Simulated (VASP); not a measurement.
# Mo4N in VASP: single point with PBEsol

Aim: the single point of Mo4N with PBEsol.

All numbers are computed with VASP 6.6.1; they aren't measurements. Logs are shortened: lines on timing, memory, paths and dates and some standing lists are left out, and cuts for length are marked.

**1. The cell of the first run**

The cell holds a slab with vacuum, 5 atoms: a = 2.710 Å, b = 2.710 Å, c = 25.638 Å, α = 90.00°, β = 90.00°, γ = 109.47°.

**2. Single point, PBEsol**

Contents of INCAR:

```
SYSTEM = Mo4N
ALGO = Normal
DIPOL = 0.5 0.5 0.498
EDIFF = 1E-6
ENCUT = 520
GGA = PS
IDIPOL = 3
ISIF = 2
ISMEAR = 0
LASPH = .True.
LCHARG = .False.
LDIPOL = .True.
LREAL = .False.
LWAVE = .False.
NBANDS = 38
NELM = 60
PREC = Accurate
SIGMA = 0.1
```

Contents of KPOINTS:

```
k-points
0
Gamma
  11 11 1
  0 0 0
```

Contents of POSCAR:

```
Mo4N
1.0
    2.7100592319      0.0000000000      0.0000000000
   -0.9033530773      2.5550683471      0.0000000000
    0.0000000000      0.0000000000     25.6382622909
Mo N
4 1
Direct
    0.5000000000      0.5000000000      0.3315357299
    0.0000000000      0.0000000000      0.4178424410
    0.5000000000      0.5000000000      0.5039997431
    0.0000000000      0.0000000000      0.5936936341
    0.5000000000      1.0000000000      0.6421889585
```

Potentials or basis: VASP PAW PBE potentials, release 64 (Mo_sv, N).

On the command line:

```bash
cat potpaw_PBE.64/Mo_sv/POTCAR potpaw_PBE.64/N/POTCAR > POTCAR
mpirun -np 1 vasp_std > vasp.out
```

OUTCAR:

```text
SYSTEM = Mo4N
   EDIFF = 1E-6
   ENCUT = 520
   GGA = PS
   ISIF = 2
   ISMEAR = 0
   LASPH = .True.
   LREAL = .False.
   NELM = 60
   PREC = Accurate

 ion  position               nearest neighbor table
   1  0.500  0.500  0.332-   2 2.71   2 2.71   2 3.13   2 3.13
   2  0.000  0.000  0.418-   3 2.71   3 2.71   1 2.71   1 2.71   3 3.13   3 3.13   1 3.13   1 3.13

   3  0.500  0.500  0.504-   2 2.71   2 2.71   4 2.78   4 2.78   2 3.13   2 3.13   4 3.19   4 3.19

   4  0.000  0.000  0.594-   5 1.84   5 1.84   3 2.78   3 2.78   3 3.19   3 3.19
   5  0.500  0.000  0.642-   4 1.84   4 1.84

  LATTYP: Found a base centered orthorhombic cell.
 ALAT       =     3.1293068541
 B/A-ratio  =     1.4142135624
 C/A-ratio  =     8.1929524607

  Lattice vectors:

 A1 = (   2.7100592319,   0.0000000000,   0.0000000000)
 A2 = (  -0.9033530773,   2.5550683471,   0.0000000000)
 A3 = (   0.0000000000,   0.0000000000,  25.6382622909)

Analysis of symmetry for initial positions (statically):
=====================================================================
 Subroutine PRICEL returns:
 Original cell was already a primitive cell.

 Routine SETGRP: Setting up the symmetry group for a
 base centered orthorhombic supercell.

 Subroutine GETGRP returns: Found  2 space group operations
 (whereof  2 operations were pure point group operations)
 out of a pool of  8 trial point group operations.

The static configuration has the point symmetry C_2 .

Analysis of symmetry for dynamics (positions and initial velocities):
=====================================================================
 Subroutine PRICEL returns:
 Original cell was already a primitive cell.

 Routine SETGRP: Setting up the symmetry group for a
 base centered orthorhombic supercell.

 Subroutine GETGRP returns: Found  2 space group operations
 (whereof  2 operations were pure point group operations)
 out of a pool of  8 trial point group operations.

The dynamic configuration has the point symmetry C_2 .

 Subroutine INISYM returns: Found  2 space group operations
 (whereof  2 operations are pure point group operations),
 and found     1 'primitive' translations

----------------------------------------------------------------------------------------

                                     Primitive cell

  volume of cell :     177.5292

  direct lattice vectors                    reciprocal lattice vectors
     2.710059232  0.000000000  0.000000000     0.368995625  0.130459654  0.000000000
    -0.903353077  2.555068347  0.000000000     0.000000000  0.391378963  0.000000000
     0.000000000  0.000000000 25.638262291     0.000000000  0.000000000  0.039004204

  length of vectors
     2.710059232  2.710059232 25.638262291     0.391378963  0.391378963  0.039004204

  position of ions in fractional coordinates (direct lattice)
     0.500000000  0.500000000  0.331535730
     0.000000000  0.000000000  0.417842441
     0.500000000  0.500000000  0.503999743
     0.000000000  0.000000000  0.593693634
     0.500000000  0.000000000  0.642188959

  ion indices of the primitive-cell ions
   primitive index   ion index
                 1           1
                 2           2
                 3           3
                 4           4
                 5           5

----------------------------------------------------------------------------------------

 KPOINTS: k-points

Automatic generation of k-mesh.
 Grid dimensions read from file:
 generate k-points for:   11   11    1

 Generating k-lattice:

  Cartesian coordinates                     Fractional coordinates (reciprocal lattice)
     0.033545057  0.011859969  0.000000000     0.090909091 -0.000000000  0.000000000
     0.000000000  0.035579906  0.000000000     0.000000000  0.090909091  0.000000000
     0.000000000  0.000000000  0.039004204     0.000000000  0.000000000  1.000000000

  Length of vectors
     0.035579906  0.035579906  0.039004204

  Shift w.r.t. Gamma in fractional coordinates (k-lattice)
     0.000000000  0.000000000  0.000000000

 Subroutine IBZKPT returns following result:
 ===========================================

 Found     61 irreducible k-points:

 Following reciprocal coordinates:
            Coordinates               Weight
  0.000000  0.000000  0.000000      1.000000
  0.090909  0.000000  0.000000      2.000000
  0.000000  0.090909  0.000000      2.000000
  0.181818  0.000000  0.000000      2.000000
  0.000000  0.181818  0.000000      2.000000
  0.272727 -0.000000  0.000000      2.000000
[... 16 lines left out ...]
 -0.363636  0.090909  0.000000      2.000000
  0.090909 -0.363636  0.000000      2.000000
 [... further k-points ...]
   k-points           NKPTS =     61   k-points in BZ     NKDIM =     61   number of bands    NBANDS=     38
   number of dos      NEDOS =    301   number of ions     NIONS =      5
   total plane-waves  NPLWV =  76800
   dimension x,y,z NGX =    20 NGY =   20 NGZ =  192
   dimension x,y,z NGXF=    40 NGYF=   40 NGZF=  384
   ions per type =               4   1
   NGX,Y,Z   is equivalent  to a cutoff of  12.27, 12.27, 12.45 a.u.
   NGXF,Y,Z  is equivalent  to a cutoff of  24.54, 24.54, 24.90 a.u.
 SYSTEM =  Mo4N
   PREC   = accura    normal or accurate (medium, high low for compatibility)
   ISTART =      0    job   : 0-new  1-cont  2-samecut
   ICHARG =      2    charge: 1-file 2-atom 10-const
   ISPIN  =      1    spin polarized calculation?
   LNONCOLLINEAR =      F non collinear calculations
   LSORBIT =      F    spin-orbit coupling
   LASPH  =      T    aspherical Exc in radial PAW
   ENCUT  =  520.0 eV  38.22 Ry    6.18 a.u.   5.04  5.04 47.67*2*pi/ulx,y,z
   NELM   =     60;   NELMIN=  2; NELMDL= -5     # of ELM steps
   EDIFF  = 0.1E-05   stopping-criterion for ELM
   LREAL  =      F    real-space projection
   EDIFFG = 0.1E-04   stopping-criterion for IOM
   NSW    =      0    number of steps for IOM
   IBRION =     -1    ionic relax: 0-MD 1-quasi-New 2-CG
   NFREE  =      0    steps in history (QN), initial steepest desc. (CG)
   ISIF   =      2    stress and relaxation
   ISYM   =      2    0-nonsym 1-usesym 2-fastsym
   POTIM  = 0.5000    time-step for ionic-motion
   TEBEG  =    0.0;   TEEND  =   0.0 temperature during run
   PSTRESS=    0.0 pullay stress
   NELECT =      61.0000    total number of electrons
   NUPDOWN=      -1.0000    fix difference up-down
   EMIN   =  10.00;   EMAX   =-10.00  energy-range for DOS
   EFERMI =   0.00;   METHOD = LEGACY
   ISMEAR =     0;   SIGMA  =   0.10  broadening in eV -4-tet -1-fermi 0-gaus
   EFERMI_NEDOS =   21; number of points for ismear=-14 and -15
   IALGO  =     38    algorithm
   IMIX   =      4    mixing-type and parameters
     AMIX     =   0.40;   BMIX     =  1.00
     AMIX_MAG =   1.60;   BMIX_MAG =  1.00
  volume/ion in A,a.u.               =      35.51       239.61
  Fermi-wavevector in a.u.,A,eV,Ry     =   1.146643  2.166841 17.888800  1.314790
  Thomas-Fermi vector in A             =   2.283326
   LORBIT       =      0    0 simple, 1 ext, 2 COOP (PROOUT), +10 PAW based schemes
   GGA     = PS    functional components
   LHFCALC =     F    Hartree Fock is set to
   AEXX    =    0.0000 exact exchange contribution
   IVDW    =     0    specifies the selected vdW correction
   LEPSILON=     F    determine dielectric tensor
   LRPA    =     F    only Hartree local field effects (RPA)
 non-spin polarized calculation
 Gauss-broadening in eV      SIGMA  =   0.10
  energy-cutoff  :      520.00
  volume of cell :      177.53
 maximum number of plane-waves:      4832
   NGX = 11   NGY = 11   NGZ = 95

 dipolmoment           0.000000      0.000000     -0.932625 electrons x Angstroem

 number of electron      60.9999992 magnetization

 dipolmoment           0.000000      0.000000      0.061631 electrons x Angstroem

 Free energy of the ion-electron system (eV)
  ---------------------------------------------------
  ext. energy  EPLUGINS =         0.00000000
  ---------------------------------------------------
  free energy    TOTEN  =       -53.00610257 eV

  energy without entropy =      -52.98681624  energy(sigma->0) =      -52.99645940

 E-fermi :   1.2923     XC(G=0):  -5.8608

 val. band max:        1.2745408251   @ k =  -0.3636   0.2727   0.0000
 cond. band min:       1.2964803180   @ k =   0.0909  -0.4545   0.0000
 fundamental gap:      0.0219394929
 Fermi energy:         1.2923218773

 k-point     1 :       0.0000    0.0000    0.0000
  band No.  band energies     occupation
      1     -60.3117      2.00000
      2     -59.8837      2.00000
      3     -59.7060      2.00000
      4     -59.6030      2.00000
      5     -34.6959      2.00000
      6     -34.3558      2.00000
[... 30 lines left out ...]
     37       2.9318      0.00000
     38       3.0237      0.00000

 k-point     2 :       0.0909    0.0000    0.0000
  band No.  band energies     occupation
      1     -60.2983      2.00000
      2     -59.8691      2.00000
      3     -59.6960      2.00000
      4     -59.5940      2.00000
      5     -34.6692      2.00000
      6     -34.3522      2.00000
[... 30 lines left out ...]
     37       2.9370      0.00000
     38       3.0943      0.00000

 k-point     3 :       0.0000    0.0909    0.0000
  band No.  band energies     occupation
      1     -60.2998      2.00000
      2     -59.8691      2.00000
      3     -59.6960      2.00000
      4     -59.5940      2.00000
      5     -34.6737      2.00000
      6     -34.3437      2.00000
[... 30 lines left out ...]
     37       2.8678      0.00000
[... 781 lines left out ...]
 k-point    23 :      -0.3636    0.0909    0.0000
  band No.  band energies     occupation
      1     -60.1670      2.00000
      2     -59.7279      2.00000
      3     -59.5986      2.00000
      4     -59.5002      2.00000
      5     -35.1859      2.00000
      6     -34.4825      2.00000
[... 30 lines left out ...]
     37       3.2662      0.00000
     38       3.6780      0.00000

 k-point    24 :       0.0909   -0.3636    0.0000
  band No.  band energies     occupation
      1     -60.1818      2.00000
      2     -59.7279      2.00000
      3     -59.5988      2.00000
      4     -59.5002      2.00000
      5     -34.7093      2.00000
      6     -34.5245      2.00000
[... 30 lines left out ...]
     37       3.5737      0.00000
     38       3.9816      0.00000

 [... further k-points ...]

------------------------ aborting loop because EDIFF is reached ----------------------------------------

 vacuum level on the upper side and lower side of the slab       (xc-potential included)         0.615        -0.949

  FORCE on cell =-STRESS in cart. coord.  units (eV):
  Direction    XX          YY          ZZ          XY          YZ          ZX
  --------------------------------------------------------------------------------------
  -------------------------------------------------------------------------------------
  Total        5.6612513      0.2294677     -1.3287455     -0.9577207      0.0000000      0.0000000
  in kB       51.0920263      2.0709150    -11.9917477     -8.6432997      0.0000000      0.0000000
  external PRESSURE =      13.7237312 kB  Pullay stress =       0.0000000 kB

 VOLUME and BASIS-vectors are now :
 -----------------------------------------------------------------------------
  energy-cutoff  :      520.00
  volume of cell :      177.53
      direct lattice vectors                 reciprocal lattice vectors
     2.710059232  0.000000000  0.000000000     0.368995625  0.130459654  0.000000000
    -0.903353077  2.555068347  0.000000000     0.000000000  0.391378963  0.000000000
     0.000000000  0.000000000 25.638262291     0.000000000  0.000000000  0.039004204

 POSITION                                       TOTAL-FORCE (eV/Angst)
 -----------------------------------------------------------------------------------
      0.90335      1.27753      8.50000        -0.000000      0.000000      0.697887
      0.00000      0.00000     10.71275         0.000000      0.000000     -0.732328
      0.90335      1.27753     12.92168         0.000000      0.000000     -0.005971
      0.00000      0.00000     15.22127        -0.000000      0.000000     -0.030914
      1.35503      0.00000     16.46461        -0.000000      0.000000      0.071326
 -----------------------------------------------------------------------------------
    total drift:                                0.000000      0.000000     -0.000249

  FREE ENERGIE OF THE ION-ELECTRON SYSTEM (eV)
  ---------------------------------------------------
  free  energy   TOTEN  =       -53.0061025680 eV

  energy  without entropy=      -52.9868162396  energy(sigma->0) =      -52.99645940

 vacuum level on the upper side and lower side of the slab         7.455         5.853
```

Wall time 8.1 min (1 thread of Intel Xeon 6975P-C (Granite Rapids), shared host); peak memory 0.46 GiB.

What came out:

| Quantity | Value |
| --- | --- |
| Free energy | -53.0061 eV |
| Largest force | 0.732 eV/Å |
| Band gap on the k mesh | zero (an odd number of electrons rules out a gap without spin polarisation) |

Forces on the atoms (eV/Å):
```
Mo   0.000  0.000  0.698
Mo   0.000  0.000 -0.732
Mo   0.000  0.000 -0.006
Mo   0.000  0.000 -0.031
N    0.000  0.000  0.071
```

Caveat: the PAW data sets were made with another functional, which shifts forces and pressure a little; an odd number of electrons without spin polarisation forces a metal; a magnetic or distorted state may lie lower.

The gap in the log of VASP goes by the Fermi energy; the results here count the filled bands.